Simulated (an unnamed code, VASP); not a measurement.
# Si71Ge (Ge_Si): VASP beside the unnamed code

Wanted: the spread between two codes on one cell, functional and k mesh. The cell is taken from a series of runs on this material, whose earlier steps may have relaxed, scaled, displaced or heated it; both programs get it as it stands.

Calculated with the unnamed code; plane waves, with VASP 6.6.1 beside it; PBEsol.

## Step 1: Starting point

The cell holds 72 atoms: 71 Si and 1 Ge. Its edges and angles: a = 11.527 Å, b = 11.527 Å, c = 15.369 Å, α = 60.0°, β = 60.0°, γ = 60.0°. It derives from Si (Si (Fd-3m)). Nearest the centre at fractional (0.583, 0.583, 0.438): Ge72 at 0.01 Å, Si43 at 2.37 Å, Si59 at 2.39 Å, Si37 at 2.39 Å, Si35 at 2.40 Å, Si19 at 3.84 Å, Si33 at 3.84 Å, Si40 at 3.84 Å. The cell carries charge +1.

Structure file:

```
Si Ge
1.0
     0.00000    8.15058    8.15058
     8.15058    0.00000    8.15058
    10.86745   10.86745    0.00000
Si Ge
71 1
Direct
  0.25031 0.24984 0.18779
  0.16712 0.16556 0.12494
  0.25055 0.24941 0.43796
  0.16742 0.16563 0.37469
  0.25036 0.24969 0.68797
  0.16672 0.16625 0.62483
  0.25054 0.24906 0.93811
  0.16713 0.16557 0.87486
  0.25030 0.58303 0.18789
  0.16711 0.49951 0.12449
  0.24957 0.58291 0.43791
  0.16677 0.49901 0.37474
  0.24949 0.58320 0.68868
  0.16710 0.49938 0.62482
  0.25066 0.58264 0.93778
  0.16643 0.49887 0.87536
  0.25042 0.91586 0.18809
  0.16661 0.83261 0.12497
  0.25034 0.91644 0.43790
  0.16675 0.83261 0.37493
  0.25020 0.91659 0.68808
  0.16687 0.83301 0.62484
  0.25051 0.91585 0.93808
  0.16702 0.83233 0.87492
  0.58360 0.24991 0.18791
  0.50011 0.16661 0.12453
  0.58371 0.24896 0.43813
  0.50028 0.16590 0.37475
  0.58349 0.24898 0.68880
  0.50014 0.16598 0.62503
  0.58406 0.24958 0.93776
  0.50042 0.16495 0.87553
  0.58391 0.58237 0.18779
  0.50011 0.49944 0.12458
  0.49875 0.49793 0.37401
  0.58379 0.58345 0.68837
  0.49860 0.49811 0.62805
  0.58388 0.58265 0.93788
  0.50045 0.49923 0.87475
  0.58348 0.91698 0.18758
  0.50020 0.83204 0.12534
  0.58371 0.91672 0.43797
  0.49955 0.83533 0.37396
  0.58379 0.91630 0.68822
  0.50004 0.83313 0.62490
  0.58390 0.91540 0.93852
  0.50036 0.83224 0.87506
  0.91730 0.24910 0.18811
  0.83343 0.16598 0.12490
  0.91802 0.24885 0.43800
  0.83362 0.16590 0.37499
  0.91695 0.24979 0.68798
  0.83344 0.16616 0.62492
  0.91731 0.24943 0.93804
  0.83385 0.16581 0.87490
  0.91745 0.58302 0.18753
  0.83368 0.49873 0.12515
  0.91744 0.58285 0.43789
  0.83679 0.49795 0.37389
  0.91728 0.58293 0.68796
  0.83363 0.49948 0.62480
  0.91681 0.58269 0.93833
  0.83372 0.49913 0.87483
  0.91680 0.91630 0.18820
  0.83321 0.83274 0.12519
  0.91691 0.91627 0.43825
  0.83349 0.83261 0.37505
  0.91700 0.91640 0.68822
  0.83366 0.83260 0.62510
  0.91718 0.91602 0.93835
  0.83374 0.83242 0.87519
  0.58351 0.58215 0.43843
```

## Step 2: unnamed code: single point, PBEsol

The unnamed code runs on its default PAW (the set named soft_2) files.

A single point takes one fixed geometry, so differences don't come from the geometry; what else differs is listed under the comparison.

Input file input.yaml:

```yaml
crystal:
  checkpoint: "../qp1_M1.relax.run"
  host: checkpoint
total_charge: 1
basis:
  ecutwfc: 420
  xc_grid: 2
hamiltonian:
  xc: pbesol
kpoints:
  mp_grid: { grid: [2, 2, 2], shift: [0.5, 0.5, 0.5] }
magnetization:
  spin_polarized: true
  initial_magnetization: 1
  spin_locking: { lock_magnetization: hard }
scf:
  occupations: { method: fermi_dirac, width: 0.01 }
  max_iter: 100
output:
  forces: true
  eigenvalues: true
  charged_corrections:
    epsilon: 13.29
    static_epsilon: 13.29
    defect_position: [0.583333, 0.583333, 0.4375]
  eigenstates: { localisation: true }
  populations: true
  efg: {}
  band_densities: [{ bands: [v1, v1] }, { bands: [c1, c1] }]
  write_density: true
  write_potential: true
  volumetric_format: npy
checkpoint:
  read: "../qp1_M1.relax.run"
  write: "../qp1_M1.point.run"
  compress: false
  write_wavefunctions: false
  write_every: 100000
```

On the command line:

```console
dft run input.yaml --threads 4 --pin off --max-ram 6594MiB --backend cpu --events-out ev --progress --plain --runs-dir out
```

Numbers of over 12 decimals in the logs are rounded to 6 here.

The log of the run:

```text
crystal.checkpoint: the structure is that of <dir>, a `relax` run, at its step 5: its result, under pbesol at a charge of 1 e; 72 atoms read, 0 with a starting moment; crystal.structure_sha256 for this input is
Engine: dft, x86_64-unknown-linux-gnu
Pseudopotentials: kind: paw
Pseudopotential: Si, paw, valence charge 4, recommended cutoff 420 eV (normal), Si.paw
Pseudopotential: Ge, paw, valence charge 14, recommended cutoff 420 eV (normal), Ge.paw
Functional definition: PBEsol
  exchange = pbesol_x
  correlation = pbesol_c
Crystal: 72 atoms, lattice volume = 1443.893 Å³
Basis set: ecut = 420 eV, 28153 PW (Γ), exchange–correlation on 160×160×216 points (8 copies of the dense FFT grid, shifted against one another)
Bands: 221, of which v1, the nominal top of the filled ones, is band 149 counted from 1 (148 counted from 0)
Symmetry: 1 space group operations
Space group: P1 (ITA 1), of the structure as read, at distance tolerance 1.1e-4 Å
Magnetic group: BNS 1.1 (UNI 1), of the structure as read, at distance tolerance 1.1e-4 Å
k-points: 4 of 8 (time reversal used)
Non-local potential: Si, projectors of the file, l = 0: 2, l = 1: 2, l = 2: 2
Non-local potential: Ge, projectors of the file, l = 0: 2, l = 1: 2, l = 2: 3, l = 3: 1
PAW form: soft (Blöchl's): semilocal exchange-correlation on the pseudo side does not see the compensation charge
PAW frozen core: Si, regenerated for the run's functional, and the local potential with it (the file was generated under x = pbe(κ = 0.804, μ = 0.219515), c = pbe(β = 0.066725))
PAW frozen core: Ge, regenerated for the run's functional, and the local potential with it (the file was generated under x = pbe(κ = 0.804, μ = 0.219515), c = pbe(β = 0.066725))
PAW one-centre angular grid: Si, 110 points (default); XC on 64 Gauss nodes
PAW one-centre angular grid: Ge, 590 points (default); XC on 64 Gauss nodes
Initial density: read from a saved state, or passed on in memory by an earlier SCF of this step, an earlier step, the calling program or the single point that the run made first
Starting moments: Σ|m| = 1 μB on 72 of 72 sites; this step starts from the density that it was given
Initial wavefunctions: pseudopotential atomic-orbital guess — the wavefunctions supplied were not used: wavefunction packing (Γ-real/complex/spinor) differs
Functional: x = pbesol(κ = 0.804, μ = 0.123457), c = pbesol(β = 0.046)
iter 1 solved again at ethr=1.25e-4 eV; its pass at ethr=3.10e-3 eV (dr2=3.72e-1 eV) is discarded
SCF iter   1: F=—  HF=-48385.627885 eV  |F-HF|=—  |Δ(HF+E_count)|=         —  Δρ=2.40e-3 (↑2.30e-3 ↓2.40e-3)  dr2=3.62e-1  dr2_m=5.31e-3  M=1.000 μB ∫|m|=1.017 μB  β_m=0.30  ethr=1.25e-4  ⟨swp⟩=9.0  Hψ=12323  notcnv=0  defer=6
preconditioner: auto → Resta (q_TF=auto, 2.096 Å⁻¹)  ε∞=5.5  [insulator: Δε(μ)=0.193 eV  Ē_g=7.801 eV  σ=0.010 eV  W_gap=0.51  n_scr=224 (ndim 8)  ℏωp=16.6 eV  f_vac=0.000  D(μ)=13.19/eV (n_scr^D=54)  ε∞_Penn≈5.5]
spin=Collinear: Resta preconditioning applied to the charge; magnetization (m = ρ↑ − ρ↓) channel mixes plain (no charge-response kernel on spin).
SCF iter   2: F=—  HF=-48385.584550 eV  |F-HF|=—  |Δ(HF+E_count)|=   4.33e-2  Δρ=1.78e-3 (↑1.72e-3 ↓1.78e-3)  dr2=2.05e-1  dr2_m=2.96e-3  M=1.000 μB ∫|m|=1.016 μB  β_m=0.65  ethr=1.22e-4  ⟨swp⟩=1.0  Hψ=1938  notcnv=0  defer=8
SCF iter   3: F=—  HF=-48385.536895 eV  |F-HF|=—  |Δ(HF+E_count)|=   4.77e-2  Δρ=1.77e-4 (↑1.77e-4 ↓1.64e-4)  dr2=1.64e-3  dr2_m=5.83e-6  M=1.000 μB ∫|m|=1.014 μB  β_m=0.82  ethr=6.90e-5  ⟨swp⟩=2.8  Hψ=2956  notcnv=0  defer=8
SCF iter   4: F=—  HF=-48385.538006 eV  |F-HF|=—  |Δ(HF+E_count)|=   1.11e-3  Δρ=5.54e-5 (↑5.48e-5 ↓5.54e-5)  dr2=2.05e-4  dr2_m=2.57e-7  M=1.000 μB ∫|m|=1.014 μB  β_m=0.91  ethr=5.52e-7  ⟨swp⟩=2.0  Hψ=2531  notcnv=0  defer=310
SCF iter   5: F=—  HF=-48385.538104 eV  |F-HF|=—  |Δ(HF+E_count)|=   9.78e-5  Δρ=2.80e-5 (↑2.80e-5 ↓2.79e-5)  dr2=4.20e-5  dr2_m=5.19e-8  M=1.000 μB ∫|m|=1.014 μB  β_m=0.73  ethr=6.90e-8  ⟨swp⟩=2.0  Hψ=2637  notcnv=0  defer=310
SCF iter   6: F=—  HF=-48385.538310 eV  |F-HF|=—  |Δ(HF+E_count)|=   2.06e-4  Δρ=7.24e-6 (↑7.24e-6 ↓5.44e-6)  dr2=1.59e-6  dr2_m=6.48e-8  M=1.000 μB ∫|m|=1.014 μB  β_m=0.86  ethr=1.42e-8  ⟨swp⟩=2.0  Hψ=2637  notcnv=0  defer=310
SCF iter   7: F=—  HF=-48385.538311 eV  |F-HF|=—  |Δ(HF+E_count)|=   1.45e-6  Δρ=1.20e-6 (↑1.17e-6 ↓1.20e-6)  dr2=3.83e-7  dr2_m=2.11e-9  M=1.000 μB ∫|m|=1.014 μB  β_m=0.80  ethr=5.35e-10  ⟨swp⟩=2.0  Hψ=2636  notcnv=0  defer=310
iter 8 met the thresholds in force, and the SCF goes on: an eigenvalue changes by 24.79 meV, over its tolerance of 10.00 meV (output.eigenvalues, Limitations)
SCF iter   8: F=-48385.538311 eV  HF=-48385.538311 eV  |F-HF|=1.80e-9  |Δ(HF+E_count)|=   2.38e-8  Δρ=3.55e-7 (↑2.93e-7 ↓3.55e-7)  dr2=7.66e-9  dr2_m=2.09e-10  M=1.000 μB ∫|m|=1.014 μB  β_m=0.86  ethr=3.37e-11  ⟨swp⟩=17.6  Hψ=13419  notcnv=0
[...]
k-point 2 ↑: bands = [... 145 lower, 5.4046, 5.4724, 5.7421, 5.7983, 6.8949, 7.4006, 7.4521, 7.4918, ... 68 higher]
  k-point 3 ↓: bands = [... 145 lower, 5.4197, 5.4925, 5.7594, 5.8145, 6.9055, 7.4074, 7.4593, 7.5027, ... 68 higher]
--- Löwdin populations: 72 sites ---
  site symbol       q [e]    m [muB]
     0     Si      3.9505     0.0126
     1     Si      3.9503     0.0130
     2     Si      3.9503     0.0128
     3     Si      3.9505     0.0146
     4     Si      3.9503     0.0131
     5     Si      3.9505     0.0127
     6     Si      3.9506     0.0126
     7     Si      3.9505     0.0128
     8     Si      3.9504     0.0127
     9     Si      3.9501     0.0139
    10     Si      3.9512     0.0137
    11     Si      3.9510     0.0138
    12     Si      3.9510     0.0137
    13     Si      3.9505     0.0131
    14     Si      3.9506     0.0129
    15     Si      3.9508     0.0132
    16     Si      3.9505     0.0126
    17     Si      3.9502     0.0129
    18     Si      3.9512     0.0141
    19     Si      3.9505     0.0131
    20     Si      3.9503     0.0129
    21     Si      3.9506     0.0129
    22     Si      3.9505     0.0128
    23     Si      3.9505     0.0127
[...]
64     Si      3.9503     0.0128
    65     Si      3.9503     0.0132
    66     Si      3.9496     0.0133
    67     Si      3.9504     0.0131
    68     Si      3.9496     0.0133
    69     Si      3.9508     0.0126
    70     Si      3.9502     0.0129
    71     Si      3.9507     0.0126
  spilling = 0.008620 (of n_electrons = 297.000000)
--- Band densities, each state counted as filled ---
  window                                       electrons  max residual (eV)  cut levels
  bands: [v1, v1]                    1.000000 + 1.000000             8.2e-6           0
  bands: [c1, c1]                    1.000000 + 1.000000             1.4e-5           0
```

The job ended after 3.2 min (4 threads of Intel Xeon Platinum 8488C (Sapphire Rapids), shared host; peak memory 6.4 GiB).

The column dr2 measures how far the density is from self-consistency, as an energy; F and HF (Harris–Foulkes) agree once it is small.

## Step 3: VASP: single point, PBEsol

The same cell, functional, mesh and smearing now go to VASP, with its own data sets.

Lines of VASP's logs that name or quote its potential files are left out.

Input file INCAR:

```
SYSTEM = Si71Ge
PREC = Accurate
ENCUT = 410
EDIFF = 1E-06
NELM = 200
ISMEAR = -1
SIGMA = 0.01
LREAL = Auto
ALGO = Normal
GGA = PS
NELECT = 297
NBANDS = 200
ISPIN = 2
MAGMOM = 0.01 0.01 0.01 0.01 0.01 0.01 0.01 0.01 0.01 0.01 0.01 0.01 0.01 0.01 0.01 0.01 0.01 0.01 0.01 0.01 0.01 0.01 0.01 0.01 0.01 0.01 0.01 0.01 0.01 0.01 0.01 0.01 0.01 0.01 0.01 0.01 0.01 0.01 0.01 0.01 0.01 0.01 0.01 0.01 0.01 0.01 0.01 0.01 0.01 0.01 0.01 0.01 0.01 0.01 0.01 0.01 0.01 0.01 0.01 0.01 0.01 0.01 0.01 0.01 0.01 0.01 0.01 0.01 0.01 0.01 0.01 0.01
LORBIT = 11
LWAVE = .FALSE.
LCHARG = .FALSE.
ISIF = 2
ISYM = 0
NUPDOWN = 1
LASPH = .TRUE.
GGA_COMPAT = .FALSE.
KPAR = 4
```

Input file POSCAR:

```
Si71Ge
1.0
    0.0000000000      8.1505844557      8.1505844557
    8.1505844557      0.0000000000      8.1505844557
   10.8674459409     10.8674459409      0.0000000000
Si Ge
71 1
Direct
    0.2503137059      0.2498403434      0.1877899436
    0.1671222427      0.1655590670      0.1249420891
    0.2505499841      0.2494057448      0.4379608912
    0.1674223077      0.1656267015      0.3746944363
    0.2503645950      0.2496910043      0.6879700267
    0.1667244870      0.1662512068      0.6248268452
    0.2505366560      0.2490590906      0.9381080271
    0.1671326377      0.1655667735      0.8748590099
    0.2502994696      0.5830268674      0.1878905555
    0.1671068322      0.4995110547      0.1244881346
    0.2495673132      0.5829130832      0.4379139461
    0.1667664162      0.4990087957      0.3747371912
    0.2494928513      0.5832003991      0.6886838527
    0.1671024111      0.4993768900      0.6248171545
    0.2506588168      0.5826424438      0.9377832510
    0.1664336836      0.4988671502      0.8753554127
    0.2504194039      0.9158591042      0.1880854023
    0.1666132723      0.8326144339      0.1249657812
    0.2503433360      0.9164392923      0.4378964090
    0.1667549226      0.8326132330      0.3749278485
    0.2502047169      0.9165924437      0.6880772917
    0.1668731773      0.8330123408      0.6248400532
    0.2505087512      0.9158476083      0.9380839519
    0.1670150152      0.8323268099      0.8749176711
    0.5835983779      0.2499083237      0.1879081353
    0.5001084646      0.1666107903      0.1245342952
    0.5837067784      0.2489582686      0.4381293886
    0.5002839438      0.1658969548      0.3747516991
    0.5834899895      0.2489818108      0.6887955588
    0.5001405658      0.1659844546      0.6250322015
    0.5840571487      0.2495824014      0.9377625506
    0.5004180942      0.1649485275      0.8755314108
    0.5839071833      0.5823748164      0.1877858937
    0.5001067743      0.4994441598      0.1245766574
    0.4987541061      0.4979307361      0.3740147674
    0.5837933194      0.5834493610      0.6883652584
    0.4986015921      0.4981106996      0.6280535127
    0.5838754942      0.5826502755      0.9378828938
    0.5004533513      0.4992267687      0.8747540268
    0.5834806488      0.9169826327      0.1875827857
    0.5002040104      0.8320356881      0.1253350655
    0.5837149119      0.9167200935      0.4379694003
    0.4995490511      0.8353251676      0.3739552131
    0.5837928065      0.9163005645      0.6882194340
    0.5000447111      0.8331329579      0.6248999517
    0.5839000135      0.9154018060      0.9385221430
    0.5003610207      0.8322367151      0.8750581502
    0.9172972882      0.2490957655      0.1881090246
    0.8334331243      0.1659764310      0.1248979833
    0.9180182288      0.2488461335      0.4379972162
    0.8336161725      0.1659013271      0.3749898669
    0.9169465822      0.2497865446      0.6879789071
    0.8334410292      0.1661565536      0.6249182988
    0.9173052333      0.2494256404      0.9380426821
    0.8338542892      0.1658050252      0.8749047592
    0.9174458289      0.5830243090      0.1875343656
    0.8336833350      0.4987250538      0.1251524904
    0.9174354236      0.5828543956      0.4378922507
    0.8367853939      0.4979452431      0.3738904134
    0.9172837711      0.5829334865      0.6879626193
    0.8336277327      0.4994830008      0.6248032701
    0.9168147868      0.5826938291      0.9383269777
    0.8337190053      0.4991278287      0.8748346269
    0.9167959977      0.9163016170      0.1881984319
    0.8332054422      0.8327380153      0.1251889178
    0.9169127595      0.9162726601      0.4382464318
    0.8334935369      0.8326090759      0.3750516083
    0.9170043704      0.9163991639      0.6882230366
    0.8336613551      0.8326044189      0.6251003911
    0.9171836127      0.9160223316      0.9383516283
    0.8337401022      0.8324219857      0.8751916646
    0.5835121042      0.5821466361      0.4384346240
```

Input file KPOINTS:

```
Points of the shifted mesh
8
Reciprocal
 0.2500000000  0.2500000000  0.2500000000 1
 0.2500000000  0.2500000000  0.7500000000 1
 0.2500000000  0.7500000000  0.2500000000 1
 0.2500000000  0.7500000000  0.7500000000 1
 0.7500000000  0.2500000000  0.2500000000 1
 0.7500000000  0.2500000000  0.7500000000 1
 0.7500000000  0.7500000000  0.2500000000 1
 0.7500000000  0.7500000000  0.7500000000 1
```

PAW data sets: Si and Ge_d (PBE family, release 64).

On the command line:

```console
mpirun -np 8 vasp_std
```

The log of the run:

```text
[banner, memory and clock lines left out]
running    8 mpi-ranks, on    1 nodes
[...]
|                                                                             |
|           W    W    AA    RRRRR   N    N  II  N    N   GGGG   !!!           |
|           W    W   A  A   R    R  NN   N  II  NN   N  G    G  !!!           |
|           W    W  A    A  R    R  N N  N  II  N N  N  G       !!!           |
|           W WW W  AAAAAA  RRRRR   N  N N  II  N  N N  G  GGG   !            |
|           WW  WW  A    A  R   R   N   NN  II  N   NN  G    G                |
|           W    W  A    A  R    R  N    N  II  N    N   GGGG   !!!           |
|                                                                             |
|     For optimal performance we recommend to set                             |
|       NCORE = 2 up to number-of-cores-per-socket                            |
|     NCORE specifies how many cores store one orbital (NPAR=cpu/NCORE).      |
|     This setting can greatly improve the performance of VASP for DFT.       |
[...]
DAV:   5    -0.426057307090E+03   -0.21583E+00   -0.21524E+00  8296   0.320E+00BRMIX: very serious problems
 the old and the new charge density differ
 old charge density:   298.00000 new  297.00000
BRMIX: very serious problems
 the old and the new charge density differ
 old charge density:   298.00000 new  297.00000
BRMIX: very serious problems
 the old and the new charge density differ
 old charge density:   298.00000 new  297.00000
BRMIX: very serious problems
 the old and the new charge density differ
 old charge density:   298.00000 new  297.00000
    0.295E+01
DAV:   6    -0.421010262767E+03    0.50470E+01   -0.25073E+00  7576   0.240E+00    0.177E+01
DAV:   7    -0.418616498712E+03    0.23938E+01   -0.53880E+00  7280   0.334E+00    0.103E+00
DAV:   8    -0.418626439936E+03   -0.99412E-02   -0.31044E-01  7776   0.122E+00    0.519E-01
DAV:   9    -0.418630537856E+03   -0.40979E-02   -0.12914E-02  7976   0.235E-01    0.389E-01
[...]
DAV:  13    -0.418632091622E+03   -0.27884E-05   -0.33591E-05  8056   0.111E-02    0.725E-03
DAV:  14    -0.418632095084E+03   -0.34622E-05   -0.44181E-06  6568   0.390E-03    0.438E-03
DAV:  15    -0.418632094718E+03    0.36574E-06   -0.50217E-07  4352   0.166E-03
   1 F= -.41863209E+03 E0= -.41863028E+03  d E =-.363232E-02  mag=     1.0000
```

Parts of OUTCAR (step 3):

```text
  FREE ENERGIE OF THE ION-ELECTRON SYSTEM (eV)
  ---------------------------------------------------
  free  energy   TOTEN  =      -418.6320947184 eV

  energy  without entropy=     -418.6284623985  energy(sigma->0) =     -418.63027856

 magnetization (x)
# of ion       s       p       d       tot
------------------------------------------
    1        0.000   0.006   0.000   0.006
    2        0.000   0.006   0.000   0.006
    3        0.000   0.006   0.000   0.006
    4        0.000   0.007   0.000   0.007
    5        0.000   0.006   0.000   0.006
    6        0.000   0.006   0.000   0.006
    7        0.000   0.006   0.000   0.006
    8        0.000   0.006   0.000   0.006
    9        0.000   0.006   0.000   0.006
   10        0.000   0.007   0.000   0.007
   11        0.000   0.007   0.000   0.007
   12        0.000   0.007   0.000   0.007
   13        0.000   0.006   0.000   0.007
[...]
--------------------------------------------------
tot          0.013   0.457   0.001   0.471

[... 1 further part left out ...]
```

The run ends at a pressure of -0.89 GPa, with forces up to 0.22 eV/Å.

## Step 4: Differences

Known differences besides the potentials themselves: VASP starts from the moments at which the unnamed code ended; the cutoff is 420 eV in the unnamed code and 410 eV in VASP (PREC = Accurate, projectors in real space); the unnamed code makes its cores anew for this functional, VASP keeps those of its PBE data sets. Total energies have different zeros and are not compared.

Both answers:

```
                             quantity  unnamed  VASP  difference
total moment, fixed by the input (μB)    1.00  1.00        0.00
```

Forces on 7 of the 72 atoms, those with the largest forces and the largest differences (eV/Å; atoms numbered as in POSCAR):

```
atom         unnamed x, y, z            VASP x, y, z
Si35     0.136, 0.124, 0.042     0.142, 0.129, 0.048
Si36  -0.155, -0.135, -0.060  -0.155, -0.135, -0.060
Si37     0.128, 0.132, 0.085     0.123, 0.126, 0.092
Si39     0.149, 0.132, 0.044     0.149, 0.133, 0.045
Si42  -0.140, -0.112, -0.085  -0.140, -0.112, -0.085
Si43     0.167, 0.122, 0.082     0.161, 0.128, 0.076
Si59     0.143, 0.152, 0.084     0.149, 0.146, 0.079
```

The forces differ by 1.4 meV/Å r.m.s., which is 1.4 % of the r.m.s. force of 0.106 eV/Å (both taken over all components). The cell carries a charge of +1 e against a uniform background, so its pressure also hangs on how the neutralising background is counted, and in a defect's cell a gap may be the spacing between its levels.

## Step 5: Summary of results

| Property | Result |
| --- | --- |
| r.m.s. force difference (single point, PBEsol) | 1.4 meV/Å |

**Reading.** The r.m.s. force difference is 1.4 meV/Å (single point, PBEsol), within the 12 meV/Å picked in this series as the mark of a large difference. Such differences can come from data sets, numerical settings and the points named under the comparisons, not from the functional's error against experiment.

[Lines on the potential files, build, host, timing and source positions are cut from VASP's logs without a mark.]

[Logs are printed without paths, hosts, clocks, repeated set-up lines and the standing remarks that a program may print on its own settings, such as how far it seeks lower states.]

[Hosts, paths, dates, database ids (printed as entryN), source tags and the programs' standing remarks are cut or masked in the printed files.]

[VASP runs that did not converge can be left out without a line of their own.]
